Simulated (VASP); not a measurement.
# TlCl (Fm-3m): band edges, masses and strain, part 8 of 8

Aim: the gap of TlCl, the masses at its band edges and their response to strain. The start is a computed cell from the Materials Project.

VASP 6.6.1, plane waves and PAW; the level of theory is named at each step.

So far. Step 16 (Bands of the strained cell, strain along x 0.5 %): The run ends at a pressure of -2.65 GPa. Step 18 (Orbitals for bands with HSE06): At this level the gap is 2.43 eV on the k-mesh of the self-consistent run, which can miss the band edges.

**19. Bands with HSE06**

This step: HSE06; plane waves and PAW (Tl_d, Cl) (VASP 6.6.1).

A quarter of screened exact exchange corrects much of the semilocal gap error; its cost forces a coarser mesh.

Contents of INCAR:

```
SYSTEM = TlCl
PREC = Accurate
ENCUT = 400
EDIFF = 1E-06
NELM = 100
ISMEAR = 0
SIGMA = 0.02
LREAL = .FALSE.
ALGO = Normal
LHFCALC = .TRUE.
AEXX = 0.25
GGA = PE
HFSCREEN = 0.2
LASPH = .TRUE.
NBANDS = 16
PRECFOCK = Fast
LORBIT = 11
LWAVE = .FALSE.
LCHARG = .FALSE.
KPAR = 4
ISIF = 2
```

Contents of POSCAR:

```
TlCl
1.0
    0.0000000000      3.2195510000      3.2195510000
    3.2195510000      0.0000000000      3.2195510000
    3.2195510000      3.2195510000      0.0000000000
Tl Cl
1 1
Direct
    0.0000000000      0.0000000000      0.0000000000
    0.5000000000      0.5000000000      0.5000000000
```

Contents of KPOINTS:

```
Automatic mesh
0
Gamma
4 4 4
0 0 0
```

Contents of KPOINTS_OPT:

```
Line mode
8
Line-mode
Reciprocal
  0.00000000   0.00000000   0.00000000 GAMMA
  0.50000000   0.00000000   0.50000000 X

  0.50000000   0.00000000   0.50000000 X
  0.50000000   0.25000000   0.75000000 W

  0.50000000   0.25000000   0.75000000 W
  0.37500000   0.37500000   0.75000000 K

  0.37500000   0.37500000   0.75000000 K
  0.00000000   0.00000000   0.00000000 GAMMA

  0.00000000   0.00000000   0.00000000 GAMMA
  0.50000000   0.50000000   0.50000000 L

  0.50000000   0.50000000   0.50000000 L
  0.62500000   0.25000000   0.62500000 U

  0.62500000   0.25000000   0.62500000 U
  0.50000000   0.25000000   0.75000000 W

  0.50000000   0.25000000   0.75000000 W
  0.50000000   0.50000000   0.50000000 L

  0.50000000   0.50000000   0.50000000 L
  0.37500000   0.37500000   0.75000000 K

  0.62500000   0.25000000   0.62500000 U
  0.50000000   0.00000000   0.50000000 X
```

PAW data sets: Tl_d and Cl (LDA family, release 64).

The run starts from files that an earlier step left in the folder.

Command:

```
$ mpirun -np 4 vasp_std
```

The program printed:

```text
[banner, memory and clock lines left out]
running    4 mpi-ranks, on    1 nodes
[...]
[... a notice as in an earlier step ...]

 LDA part: xc-table for (Slater+PW92), standard interpolation
 found WAVECAR, reading the header
 POSCAR, INCAR and KPOINTS ok, starting setup
[...]
reading WAVECAR
 the WAVECAR file was read successfully
 initial charge from wavefunction
 entering main loop
       N       E                     dE             d eps       ncg     rms          rms(c)
DAV:   1    -0.729337456168E+01   -0.72934E+01   -0.33790E-01   256   0.443E+00    0.896E-01
DAV:   2    -0.729436156739E+01   -0.98701E-03   -0.27685E-02   288   0.872E-01    0.451E-01
DAV:   3    -0.729329297803E+01    0.10686E-02   -0.30314E-03   344   0.396E-01    0.226E-01
DAV:   4    -0.729319931990E+01    0.93658E-04   -0.54075E-04   320   0.167E-01    0.136E-01
DAV:   5    -0.729318295831E+01    0.16362E-04   -0.52486E-05   328   0.597E-02    0.811E-02
DAV:   6    -0.729317639496E+01    0.65634E-05   -0.10088E-05   320   0.270E-02    0.468E-02
DAV:   7    -0.729317543002E+01    0.96494E-06   -0.38049E-06   312   0.152E-02
   1 F= -.72931754E+01 E0= -.72931754E+01  d E =-.172429E-28
 Start KPOINTS_OPT (optional k-point list driver)
k-point batch [1-8\80]
       N       E                     dE             ncg
DAV:   1    -0.162381860576E+03   -0.26038E+04      256
DAV:   2    -0.108528213819E+04   -0.92290E+03      304
DAV:   3    -0.113554886678E+04   -0.50267E+02      296
DAV:   4    -0.113635661424E+04   -0.80775E+00      344
DAV:   5    -0.113636341885E+04   -0.68046E-02      336
DAV:   6    -0.113636353027E+04   -0.11142E-03      320
DAV:   7    -0.113636353278E+04   -0.25117E-05      320
DAV:   8    -0.113636353284E+04   -0.62289E-07      256
k-point batch [9-16\80]
|                     _     ____    _    _    _____     _                     |
|                    | |   |  _ \  | |  | |  / ____|   | |                    |
|                    | |   | |_) | | |  | | | |  __    | |                    |
|                    |_|   |  _ <  | |  | | | | |_ |   |_|                    |
|                     _    | |_) | | |__| | | |__| |    _                     |
|                    (_)   |____/   \____/   \_____|   (_)                    |
|                                                                             |
|                                                                             |
|     internal error in CHECK_GEN_LAYOUT: G-vectors changed at ik:12 old:     |
|     1206 new: 1205                                                          |
|                                                                             |
|     If you are not a developer, you should not encounter this problem.      |
|     Please submit a bug report.                                             |
|                                                                             |

|                     _     ____    _    _    _____     _                     |
|                    | |   |  _ \  | |  | |  / ____|   | |                    |
|                    | |   | |_) | | |  | | | |  __    | |                    |
|                    |_|   |  _ <  | |  | | | | |_ |   |_|                    |
|                     _    | |_) | | |__| | | |__| |    _                     |
|                    (_)   |____/   \____/   \_____|   (_)                    |
|                                                                             |
|                                                                             |
|     internal error in CHECK_GEN_LAYOUT: G-vectors changed at ik:12 old:     |
|     1206 new: 1205                                                          |
|                                                                             |
|     If you are not a developer, you should not encounter this problem.      |
|     Please submit a bug report.                                             |
|                                                                             |

|                     _     ____    _    _    _____     _                     |
|                    | |   |  _ \  | |  | |  / ____|   | |                    |
|                    | |   | |_) | | |  | | | |  __    | |                    |
|                    |_|   |  _ <  | |  | | | | |_ |   |_|                    |
|                     _    | |_) | | |__| | | |__| |    _                     |
|                    (_)   |____/   \____/   \_____|   (_)                    |
|                                                                             |
|                                                                             |
|     internal error in CHECK_GEN_LAYOUT: G-vectors changed at ik:12 old:     |
|     1206 new: 1205                                                          |
|                                                                             |
|     If you are not a developer, you should not encounter this problem.      |
|     Please submit a bug report.                                             |
|                                                                             |

|                     _     ____    _    _    _____     _                     |
|                    | |   |  _ \  | |  | |  / ____|   | |                    |
|                    | |   | |_) | | |  | | | |  __    | |                    |
|                    |_|   |  _ <  | |  | | | | |_ |   |_|                    |
|                     _    | |_) | | |__| | | |__| |    _                     |
|                    (_)   |____/   \____/   \_____|   (_)                    |
|                                                                             |
|                                                                             |
|     internal error in CHECK_GEN_LAYOUT: G-vectors changed at ik:12 old:     |
|     1206 new: 1205                                                          |
|                                                                             |
|     If you are not a developer, you should not encounter this problem.      |
|     Please submit a bug report.                                             |
|                                                                             |

1
1
1
1
```

Run time: 40 s. Hardware: 4 MPI ranks of Intel Xeon 6975P-C (Granite Rapids), shared host.

The run ended with an error.

VASP's message: “internal error in CHECK_GEN_LAYOUT: G-vectors changed at ik:12 old: 1206 new: 1205”. No number of this run is used.

**20. Bands with HSE06 (run 2)**

INCAR is that of step 19.

POSCAR is that of step 19.

KPOINTS is that of step 19.

Command:

```
$ mpirun -np 4 vasp_std
```

The program printed:

```text
[... set-up lines as in an earlier step ...]
 entering main loop
       N       E                     dE             d eps       ncg     rms          rms(c)
[... 7 cycles as in an earlier step ...]
   1 F= -.72931754E+01 E0= -.72931754E+01  d E =-.172429E-28
```

Run time: 24 s. Hardware: 4 MPI ranks; peak memory 0.97 GiB; 92 s of CPU time.

Parts of OUTCAR (step 20):

```text
  Total        0.2623581      0.2623581      0.2623581     -0.0000000     -0.0000000      0.0000000
  in kB        6.2978045      6.2978045      6.2978045     -0.0000000     -0.0000000      0.0000000
  external PRESSURE =       6.2978045 kB  Pullay stress =       0.0000000 kB

 POSITION                                       TOTAL-FORCE (eV/Angst)
 -----------------------------------------------------------------------------------
      0.00000      0.00000      0.00000        -0.000000      0.000000     -0.000000
      3.21955      3.21955      3.21955         0.000000      0.000000      0.000000
 -----------------------------------------------------------------------------------
    total drift:                                0.000000      0.000001      0.000001

  FREE ENERGIE OF THE ION-ELECTRON SYSTEM (eV)
  ---------------------------------------------------
  free  energy   TOTEN  =        -7.2931754300 eV

  energy  without entropy=       -7.2931754300  energy(sigma->0) =       -7.29317543

[... 1 part as in an earlier step ...]

[... 2 further parts left out ...]
[key lines of the parts left out:]
E-fermi :   1.2550
```

The k-mesh is coarse for exact exchange; levels may shift by about 0.1 eV on a finer one. This run has no path, so its gap is read on the mesh alone, an upper bound where the band edges lie off the mesh.

Numbers from this step:

| Property | Result |
| --- | --- |
| SCF cycles | 7 |
| free energy (TOTEN) | -7.293 eV |
| Fermi energy | 1.255 eV |
| pressure | 0.6298 GPa |
| least gap on mesh and path | 3.199 eV |
| least direct gap on mesh and path | 3.199 eV |

At this level the gap is 3.20 eV.

**21. Summary of results**

| Property | Result |
| --- | --- |
| gap, LDA | 2.14 eV |
| gap with spin-orbit coupling | 1.99 eV |
| gap, HSE06 without spin-orbit coupling | 3.20 eV |
| electron masses, over the table's valid entries, with spin-orbit coupling | 0.34 to 0.34 electron masses |
| hole masses, over the table's valid entries, with spin-orbit coupling | 0.44 to 0.44 electron masses |
| mean electronic dielectric constant | 4.50 |

In this Fm-3m structure the LDA gap is 2.14 eV and direct. Spin-orbit coupling changes the gap by -155 meV on the same mesh. HSE06, on a coarser mesh, gives 3.20 eV, 1.06 eV more. The masses of the two step lengths differ by up to 1 %, so the edges with valid masses are near parabolic there; other directions were not tested. The strain series leaves spin-orbit coupling out, which matters to this gap, so its slopes would differ with it. An edge lies off the Cartesian axes of reciprocal space, where x, y and z need not be principal axes, so masses along them can mix longitudinal and transverse values. Stretching all axes by 0.5 % moves the gap by +50 meV. Where a small direct gap sets a mass, a semilocal functional that makes the gap too small makes the mass too light; phonons, excitons and temperature are left out.

[Lines on the potential files, build, host, timing and source positions are cut from VASP's logs without a mark.]

[Logs are printed without paths, hosts, clocks, repeated set-up lines and the standing remarks that a program may print on its own settings, such as how far it seeks lower states.]

[Hosts, paths, dates, database ids (printed as entryN), source tags and the programs' standing remarks are cut or masked in the printed files.]

[In band tables of VASP the shares of atoms and orbitals are scaled to a sum of 1 inside the atoms' spheres.]

[Gaps and slopes under strain along one axis are those of the sampled path and mesh points; where strain splits equal valleys, another of them can be the edge.]
